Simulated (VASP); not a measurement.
## NbB2: input slips in a relaxation and what they do

Aim: see how common mistakes in a VASP relaxation show up, on NbB2. The starting structure is a measured crystal structure from the Crystallography Open Database. The first relaxation on each setting starts from this cell expanded by 3 % in volume.

Method: Kohn-Sham DFT with plane waves and PAW; PBEsol, in VASP 6.6.1.

## 1. Set-up

It takes space group P6/mmm (No. 191, hexagonal). The conventional cell has a = 3.110 Å, b = 3.110 Å, c = 3.270 Å, α = 90.00°, β = 90.00°, γ = 120.00°. Nearest to Nb lie 12 B at 2.43 Å. Nearest to B lie 3 B at 1.80 Å and 6 Nb at 2.43 Å. Farther neighbours are not listed.

Structure file:

```
Nb B
1.0
     3.11000    0.00000    0.00000
    -1.55500    2.69334    0.00000
     0.00000    0.00000    3.27000
Nb B
1 2
Direct
  0.00000 0.00000 0.00000
  0.66667 0.33333 0.50000
  0.33333 0.66667 0.50000
```

## 2. Reference relaxation

This run starts from the cell of an earlier relaxation, which isn't shown; the restart sets up the plane waves anew.

INCAR

```
SYSTEM = NbB2
PREC = Accurate
ENCUT = 450
EDIFF = 1E-06
NELM = 100
ISMEAR = 1
SIGMA = 0.15
LREAL = .FALSE.
ALGO = Normal
GGA = PS
NBANDS = 15
LORBIT = 11
LWAVE = .FALSE.
LCHARG = .FALSE.
KPAR = 4
IBRION = 2
NSW = 50
ISIF = 3
EDIFFG = -0.006
```

POSCAR

```
NbB2
1.0
    3.0957593851      0.0000000000      0.0000000000
   -1.5478796925      2.6810062715      0.0000000000
    0.0000000000      0.0000000000      3.2849700767
Nb B
1 2
Direct
    0.0000000000      0.0000000000      0.0000000000
    0.6666666667      0.3333333333      0.5000000000
    0.3333333333      0.6666666667      0.5000000000
```

KPOINTS

```
Automatic mesh
0
Gamma
14 14 12
0 0 0
```

Potentials, in the order of the species: Nb_sv and B (PBE family, release 64).

The run is started by

```
$ mpirun -np 4 vasp_std
```

Log:

```text
[banner, memory and clock lines left out]
running    4 mpi-ranks, on    1 nodes
 distrk:  each k-point on    1 cores,    4 groups
 distr:  one band on    1 cores,    1 groups

 POSCAR found type information on POSCAR NbB
 POSCAR found :  2 types and       3 ions
|                                                                             |
|               ----> ADVICE to this user running VASP <----                  |
|                                                                             |
|     You enforced a specific xc type in the INCAR file but a different       |
|     [... a line on the potential file left out ...]
|     I HOPE YOU KNOW WHAT YOU ARE DOING!                                     |
|                                                                             |

 LDA part: xc-table for (Slater+PW92), standard interpolation
 POSCAR, INCAR and KPOINTS ok, starting setup
 FFT: planning ... GRIDC
 FFT: planning ... GRID_SOFT
 FFT: planning ... GRID
 WAVECAR not read
 entering main loop
       N       E                     dE             d eps       ncg     rms          rms(c)
DAV:   1     0.122950118234E+03    0.12295E+03   -0.92573E+03  5048   0.112E+03
DAV:   2    -0.251890238027E+02   -0.14814E+03   -0.14424E+03  6139   0.386E+02
DAV:   3    -0.304248122475E+02   -0.52358E+01   -0.51468E+01  8041   0.623E+01
DAV:   4    -0.306221596633E+02   -0.19735E+00   -0.19716E+00  6509   0.111E+01
DAV:   5    -0.306269468888E+02   -0.47872E-02   -0.47863E-02  8241   0.159E+00    0.122E+01
DAV:   6    -0.273867723471E+02    0.32402E+01   -0.12682E+01  8156   0.273E+01    0.308E+00
DAV:   7    -0.274075492401E+02   -0.20777E-01   -0.46099E-01  6097   0.580E+00    0.201E+00
DAV:   8    -0.274060029586E+02    0.15463E-02   -0.61751E-02  9053   0.212E+00    0.317E-01
DAV:   9    -0.274055056121E+02    0.49735E-03   -0.59308E-03  7675   0.701E-01    0.119E-01
DAV:  10    -0.274053794631E+02    0.12615E-03   -0.64297E-04  6790   0.251E-01    0.281E-02
DAV:  11    -0.274053792360E+02    0.22705E-06   -0.35528E-05  7372   0.629E-02    0.128E-02
DAV:  12    -0.274053781801E+02    0.10559E-05   -0.24545E-06  5710   0.124E-02    0.227E-03
DAV:  13    -0.274053782411E+02   -0.61014E-07   -0.49717E-07  3584   0.855E-03
   1 F= -.27405378E+02 E0= -.27405404E+02  d E =-.274054E+02
 curvature:   0.00 expect dE= 0.000E+00 dE for cont linesearch  0.000E+00
 trial: gam= 0.00000 g(F)=  0.581E-49 g(S)=  0.268E-05 ort = 0.000E+00 (trialstep = 0.100E+01)
 search vector abs. value=  0.268E-05
 reached required accuracy - stopping structural energy minimisation
```

Elapsed: 27 s, on 4 MPI ranks of AMD EPYC 7R43, shared host; peak memory 0.6 GiB; 1.7 min of CPU time.

Lines that name or quote the potential files are left out of all logs, and their timing lines are given in words.

Parts of OUTCAR (step 2):

```text
ion  position               nearest neighbor table
   1  0.000  0.000  0.000-   2 2.43   3 2.43   2 2.43   3 2.43   3 2.43   3 2.43   2 2.43   2 2.43
                             2 2.43   2 2.43   3 2.43   3 2.43
   2  0.667  0.333  0.500-   3 1.79   3 1.79   3 1.79   1 2.43   1 2.43   1 2.43   1 2.43   1 2.43
                             1 2.43
   3  0.333  0.667  0.500-   2 1.79   2 1.79   2 1.79   1 2.43   1 2.43   1 2.43   1 2.43   1 2.43
                             1 2.43

  LATTYP: Found a hexagonal cell.
 ALAT       =     3.0957593851
 C/A-ratio  =     1.0611193145

 Subroutine GETGRP returns: Found 24 space group operations
 (whereof 24 operations were pure point group operations)

The static configuration has the point symmetry D_6h.

 Found    168 irreducible k-points:

   k-points           NKPTS =    168   k-points in BZ     NKDIM =    168   number of bands    NBANDS=     15

   dimension x,y,z NGX =    24 NGY =   24 NGZ =   24
   dimension x,y,z NGXF=    48 NGYF=   48 NGZF=   48

   ENCUT  =  450.0 eV  33.07 Ry    5.75 a.u.   5.35  5.35  5.68*2*pi/ulx,y,z

   NELECT =      19.0000    total number of electrons

 k-points in reciprocal lattice and weights: Automatic mesh
   0.00000000  0.00000000  0.00000000       0.000
   0.07142857  0.00000000  0.00000000       0.003
   0.14285714  0.00000000  0.00000000       0.003
   0.21428571  0.00000000  0.00000000       0.003
   0.28571429  0.00000000  0.00000000       0.003
   0.35714286  0.00000000  0.00000000       0.003
   0.42857143  0.00000000  0.00000000       0.003
   0.50000000  0.00000000  0.00000000       0.001
   0.07142857  0.07142857  0.00000000       0.003
[...]
0.28571429  0.28571429  0.50000000       0.003
   0.35714286  0.28571429  0.50000000       0.003

 average (electrostatic) potential at core
       1 -76.4658       2 -20.8024       3 -20.8024

 E-fermi :  12.6404

 k-point     1 :       0.0000    0.0000    0.0000
  band No.  band energies     occupation
    ...
      5      -1.7074      2.00000
      6       8.2282      2.00000
      7       8.2282      2.00000
      8       8.2954      2.00000
      9       9.5576      2.00000
     10      13.9363     -0.00000
     11      13.9363     -0.00000
     12      15.9116      0.00000
     13      15.9116      0.00000
     14      16.9025      0.00000
    ...

 k-point     2 :       0.0714    0.0000    0.0000
  band No.  band energies     occupation
    ...
      5      -1.6011      2.00000
      6       7.9603      2.00000
      7       8.2612      2.00000
      8       8.3752      2.00000
      9       9.3716      2.00000
     10      13.8831     -0.00000
     11      14.2046     -0.00000
     12      15.1836     -0.00000
     13      15.3395     -0.00000
     14      17.3726      0.00000
    ...

 k-point     3 :       0.1429    0.0000    0.0000
  band No.  band energies     occupation
    ...
      5      -1.2907      2.00000
      6       7.2779      2.00000
      7       8.3403      2.00000
      8       8.5713      2.00000
      9       8.9402      2.00000
     10      13.7386     -0.00000
     11      14.2391     -0.00000
     12      14.7385     -0.00000
     13      14.8176     -0.00000
     14      18.1854      0.00000
    ...

  Total        0.0081924      0.0081924      0.0057008      0.0000000      0.0000000     -0.0000000
  in kB        0.4814219      0.4814219      0.3350039      0.0000000      0.0000000     -0.0000000
  external PRESSURE =       0.4326159 kB  Pullay stress =       0.0000000 kB

  energy-cutoff  :      450.00
  volume of cell :       27.26
      direct lattice vectors                 reciprocal lattice vectors
     3.095759385  0.000000000  0.000000000     0.323022521  0.186497139  0.000000000
    -1.547879693  2.681006271  0.000000000     0.000000000  0.372994279  0.000000000
     0.000000000  0.000000000  3.284970077     0.000000000  0.000000000  0.304416776

 POSITION                                       TOTAL-FORCE (eV/Angst)
 -----------------------------------------------------------------------------------
      0.00000      0.00000      0.00000        -0.000000      0.000000      0.000000
      1.54788      0.89367      1.64249        -0.000000      0.000000      0.000000
     -0.00000      1.78734      1.64249         0.000000      0.000000     -0.000000
 -----------------------------------------------------------------------------------
    total drift:                               -0.000000      0.000000      0.000000

  FREE ENERGIE OF THE ION-ELECTRON SYSTEM (eV)
  ---------------------------------------------------
  free  energy   TOTEN  =       -27.4053782411 eV

  energy  without entropy=      -27.4054567572  energy(sigma->0) =      -27.40540441

 reached required accuracy - stopping structural energy minimisation

 total charge
# of ion       s       p       d       tot
------------------------------------------
    1        2.153   6.058   2.586  10.797
    2        0.665   1.302   0.000   1.967
    3        0.665   1.302   0.000   1.967
--------------------------------------------------
tot          3.483   8.662   2.586  14.731

[... 3 further parts left out ...]
```

CONTCAR:

```
NbB2
   1.00000000000000
     3.0957593851000000    0.0000000000000000    0.0000000000000000
    -1.5478796925000000    2.6810062714999998    0.0000000000000000
     0.0000000000000000    0.0000000000000000    3.2849700767000001
  Nb              B
     1     2
Direct
     0.0000000000000000    0.0000000000000000    0.0000000000000000
     0.6666666667000030    0.3333333332999970    0.5000000000000000
     0.3333333332999970    0.6666666667000030    0.5000000000000000
```

This run has no spin polarisation. Its electron count is odd, so without a moment it is a metal by construction. The PAW data sets were made with PBE, which is usual practice but a small mismatch for other functionals. The run keeps the 24 symmetry operations of its start, so it cannot find a distortion of lower symmetry.

The reference relaxation ends at 9.088 Å³ an atom.

## 3. Relaxation with a cutoff far too low

A slip made on purpose: a cutoff far too low. Against step 2 the input has PREC = Normal and ENCUT = 180 (also changed: NELM).

Edit INCAR of step 2 so:

```diff
@@ -1,6 +1,6 @@
 SYSTEM = NbB2
-PREC = Accurate
-ENCUT = 450
+PREC = Normal
+ENCUT = 180
 EDIFF = 1E-06
-NELM = 100
+NELM = 60
 ISMEAR = 1
```

POSCAR

```
NbB2
1.0
    3.1407940819      0.0000000000      0.0000000000
   -1.5703970409      2.7200074630      0.0000000000
    0.0000000000      0.0000000000      3.3023783433
Nb B
1 2
Direct
    0.0000000000      0.0000000000      0.0000000000
    0.6666666667      0.3333333333      0.5000000000
    0.3333333333      0.6666666667      0.5000000000
```

KPOINTS is that of step 2.

The run is started by

```
$ mpirun -np 4 vasp_std
```

Log:

```text
[banner, memory and clock lines left out]
running    4 mpi-ranks, on    1 nodes
[...]
[... a notice as in an earlier step ...]

 LDA part: xc-table for (Slater+PW92), standard interpolation
 POSCAR, INCAR and KPOINTS ok, starting setup
[...]
entering main loop
       N       E                     dE             d eps       ncg     rms          rms(c)
DAV:   1     0.259027355878E+02    0.25903E+02   -0.54352E+03  5837   0.562E+02
DAV:   2    -0.290710294919E+02   -0.54974E+02   -0.53924E+02  6790   0.185E+02
DAV:   3    -0.300304849323E+02   -0.95946E+00   -0.95598E+00  6870   0.217E+01
DAV:   4    -0.300452634423E+02   -0.14779E-01   -0.14775E-01  6225   0.272E+00
[...]
DAV:  12    -0.259895854437E+02    0.12967E-04   -0.32213E-06  5740   0.160E-02    0.421E-02
DAV:  13    -0.259895864457E+02   -0.10019E-05   -0.65883E-08  2912   0.196E-03    0.420E-02
DAV:  14    -0.259895861966E+02    0.24904E-06   -0.15627E-08  2758   0.761E-04
   1 F= -.25989586E+02 E0= -.25989560E+02  d E =-.259896E+02
[... from here on, the cycles between the ionic steps are left out ...]
   2 F= 0.61314778E+02 E0= 0.61314739E+02  d E =0.873044E+02
   3 F= -.27766212E+02 E0= -.27766317E+02  d E =-.177663E+01
   4 F= -.28011727E+02 E0= -.28011874E+02  d E =-.202214E+01
   5 F= -.28071768E+02 E0= -.28071936E+02  d E =-.208218E+01
   6 F= -.28071192E+02 E0= -.28071362E+02  d E =-.208161E+01
   7 F= -.28065512E+02 E0= -.28065615E+02  d E =0.568071E-02
   8 F= -.28072453E+02 E0= -.28072613E+02  d E =-.126024E-02
   9 F= -.28072737E+02 E0= -.28072861E+02  d E =-.284480E-03
  10 F= -.28072885E+02 E0= -.28073026E+02  d E =-.432995E-03
[...]
reached required accuracy - stopping structural energy minimisation
```

The job ended after 32 s (4 MPI ranks; peak memory 0.35 GiB; 2.1 min of CPU time).

Parts of OUTCAR (step 3):

```text
  Total       -0.0016510     -0.0016510     -0.0042401     -0.0000000     -0.0000000      0.0000000
  in kB       -0.1136645     -0.1136645     -0.2919081     -0.0000000     -0.0000000      0.0000000
  external PRESSURE =      -0.1730790 kB  Pullay stress =       0.0000000 kB

 POSITION                                       TOTAL-FORCE (eV/Angst)
 -----------------------------------------------------------------------------------
      2.95138     -0.00000      3.08501        -0.000000     -0.000000     -0.000000
      1.47569      0.85199      1.54251         0.000000      0.000000     -0.000000
     -0.00000      1.70398      1.54251        -0.000000     -0.000000      0.000000
 -----------------------------------------------------------------------------------
    total drift:                                0.000000     -0.000000      0.000000

  FREE ENERGIE OF THE ION-ELECTRON SYSTEM (eV)
  ---------------------------------------------------
  free  energy   TOTEN  =       -28.0728854969 eV

  energy  without entropy=      -28.0733070253  energy(sigma->0) =      -28.07302601

[... 2 parts as in an earlier step ...]

[... 2 further parts left out ...]
[key lines of the parts left out:]
E-fermi :  15.2103
```

Logs of long relaxations may skip ionic steps without a mark.

With a cutoff far too low the cell ends at 7.757 Å³ an atom, -14.64 % from the reference.

## 4. Relaxation with too few electronic steps

A slip made on purpose: too few electronic steps. Against step 2 the input has NELM = 4 (also changed: NSW).

INCAR

```
SYSTEM = NbB2
PREC = Accurate
ENCUT = 450
EDIFF = 1E-06
NELM = 4
ISMEAR = 1
SIGMA = 0.15
LREAL = .FALSE.
ALGO = Normal
GGA = PS
NBANDS = 15
LORBIT = 11
LWAVE = .FALSE.
LCHARG = .FALSE.
KPAR = 4
IBRION = 2
NSW = 30
ISIF = 3
EDIFFG = -0.006
```

POSCAR is that of step 3.

KPOINTS is that of step 3.

The run is started by

```
$ mpirun -np 4 vasp_std
```

Log:

```text
[... set-up lines as in an earlier step ...]
 entering main loop
       N       E                     dE             d eps       ncg     rms          rms(c)
DAV:   1     0.123192456254E+03    0.12319E+03   -0.92110E+03  5040   0.112E+03
DAV:   2    -0.249104194889E+02   -0.14810E+03   -0.14401E+03  6293   0.385E+02
DAV:   3    -0.303018896446E+02   -0.53915E+01   -0.52913E+01  8166   0.629E+01
DAV:   4    -0.304983319573E+02   -0.19644E+00   -0.19624E+00  6368   0.109E+01
 -----------------------------------------------------------------------------
|                                                                             |
|           W    W    AA    RRRRR   N    N  II  N    N   GGGG   !!!           |
|           W    W   A  A   R    R  NN   N  II  NN   N  G    G  !!!           |
|           W    W  A    A  R    R  N N  N  II  N N  N  G       !!!           |
|           W WW W  AAAAAA  RRRRR   N  N N  II  N  N N  G  GGG   !            |
|           WW  WW  A    A  R   R   N   NN  II  N   NN  G    G                |
|           W    W  A    A  R    R  N    N  II  N    N   GGGG   !!!           |
[...]
|     The electronic self-consistency was not achieved in the given           |
[... from here on, the cycles between the ionic steps are left out ...]
   2 F= 0.91147004E+02 E0= 0.91147145E+02  d E =0.121645E+03
[...]
|     The electronic self-consistency was not achieved in the given           |
   3 F= -.25768846E+02 E0= -.25768674E+02  d E =0.472949E+01
   4 F= -.27406456E+02 E0= -.27406605E+02  d E =0.309188E+01
   5 F= -.27405977E+02 E0= -.27406122E+02  d E =0.309236E+01
   6 F= -.27406883E+02 E0= -.27406943E+02  d E =-.906806E-03
   7 F= -.27406844E+02 E0= -.27406888E+02  d E =-.867163E-03
   8 F= -.27406896E+02 E0= -.27406947E+02  d E =-.919152E-03
   9 F= -.27406909E+02 E0= -.27406964E+02  d E =-.932440E-03
  10 F= -.27406914E+02 E0= -.27406970E+02  d E =-.937004E-03
  11 F= -.27407104E+02 E0= -.27407123E+02  d E =-.190533E-03
  12 F= -.27407136E+02 E0= -.27407160E+02  d E =-.222366E-03
  13 F= -.27407136E+02 E0= -.27407161E+02  d E =-.222227E-03
  14 F= -.27407136E+02 E0= -.27407161E+02  d E =-.222009E-03
  15 F= -.27407138E+02 E0= -.27407167E+02  d E =-.253096E-05
 trial-energy change:   -0.000003  1 .order   -0.000006   -0.000014    0.000002
 step:   0.6732(harm=  0.6732)  dis= 0.00000  next Energy=   -27.407142 (dE=-0.595E-05)
 reached required accuracy - stopping structural energy minimisation
```

It took 2.1 min on 4 MPI ranks; peak memory 0.67 GiB; 8.2 min of CPU time.

OUTCAR, selected parts (step 4):

```text
  Total       -0.0028331     -0.0028331      0.0043230     -0.0000000      0.0000000      0.0000000
  in kB       -0.1664706     -0.1664706      0.2540139     -0.0000000      0.0000000      0.0000000
  external PRESSURE =      -0.0263091 kB  Pullay stress =       0.0000000 kB

 POSITION                                       TOTAL-FORCE (eV/Angst)
 -----------------------------------------------------------------------------------
      0.00000      0.00000      0.00000        -0.000000      0.000000     -0.000000
      1.54810      0.89380      1.64217         0.000000      0.000000      0.000000
     -0.00000      1.78759      1.64217        -0.000000     -0.000000     -0.000000
 -----------------------------------------------------------------------------------
    total drift:                               -0.000000      0.000000      0.000000

  FREE ENERGIE OF THE ION-ELECTRON SYSTEM (eV)
  ---------------------------------------------------
  free  energy   TOTEN  =       -27.4071381768 eV

  energy  without entropy=      -27.4072256799  energy(sigma->0) =      -27.40716734

[... 2 parts as in an earlier step ...]

[... 2 further parts left out ...]
[key lines of the parts left out:]
E-fermi :  12.6394
```

With too few electronic steps the cell ends at 9.089 Å³ an atom, +0.01 % from the reference.

(Continued in part 2 of 2.)

[Lines on the potential files, build, host, timing and source positions are cut from VASP's logs without a mark.]

[Logs are printed without paths, hosts, clocks, repeated set-up lines and the standing remarks that a program may print on its own settings, such as how far it seeks lower states.]

[Hosts, paths, dates, database ids (printed as entryN), source tags and the programs' standing remarks are cut or masked in the printed files.]
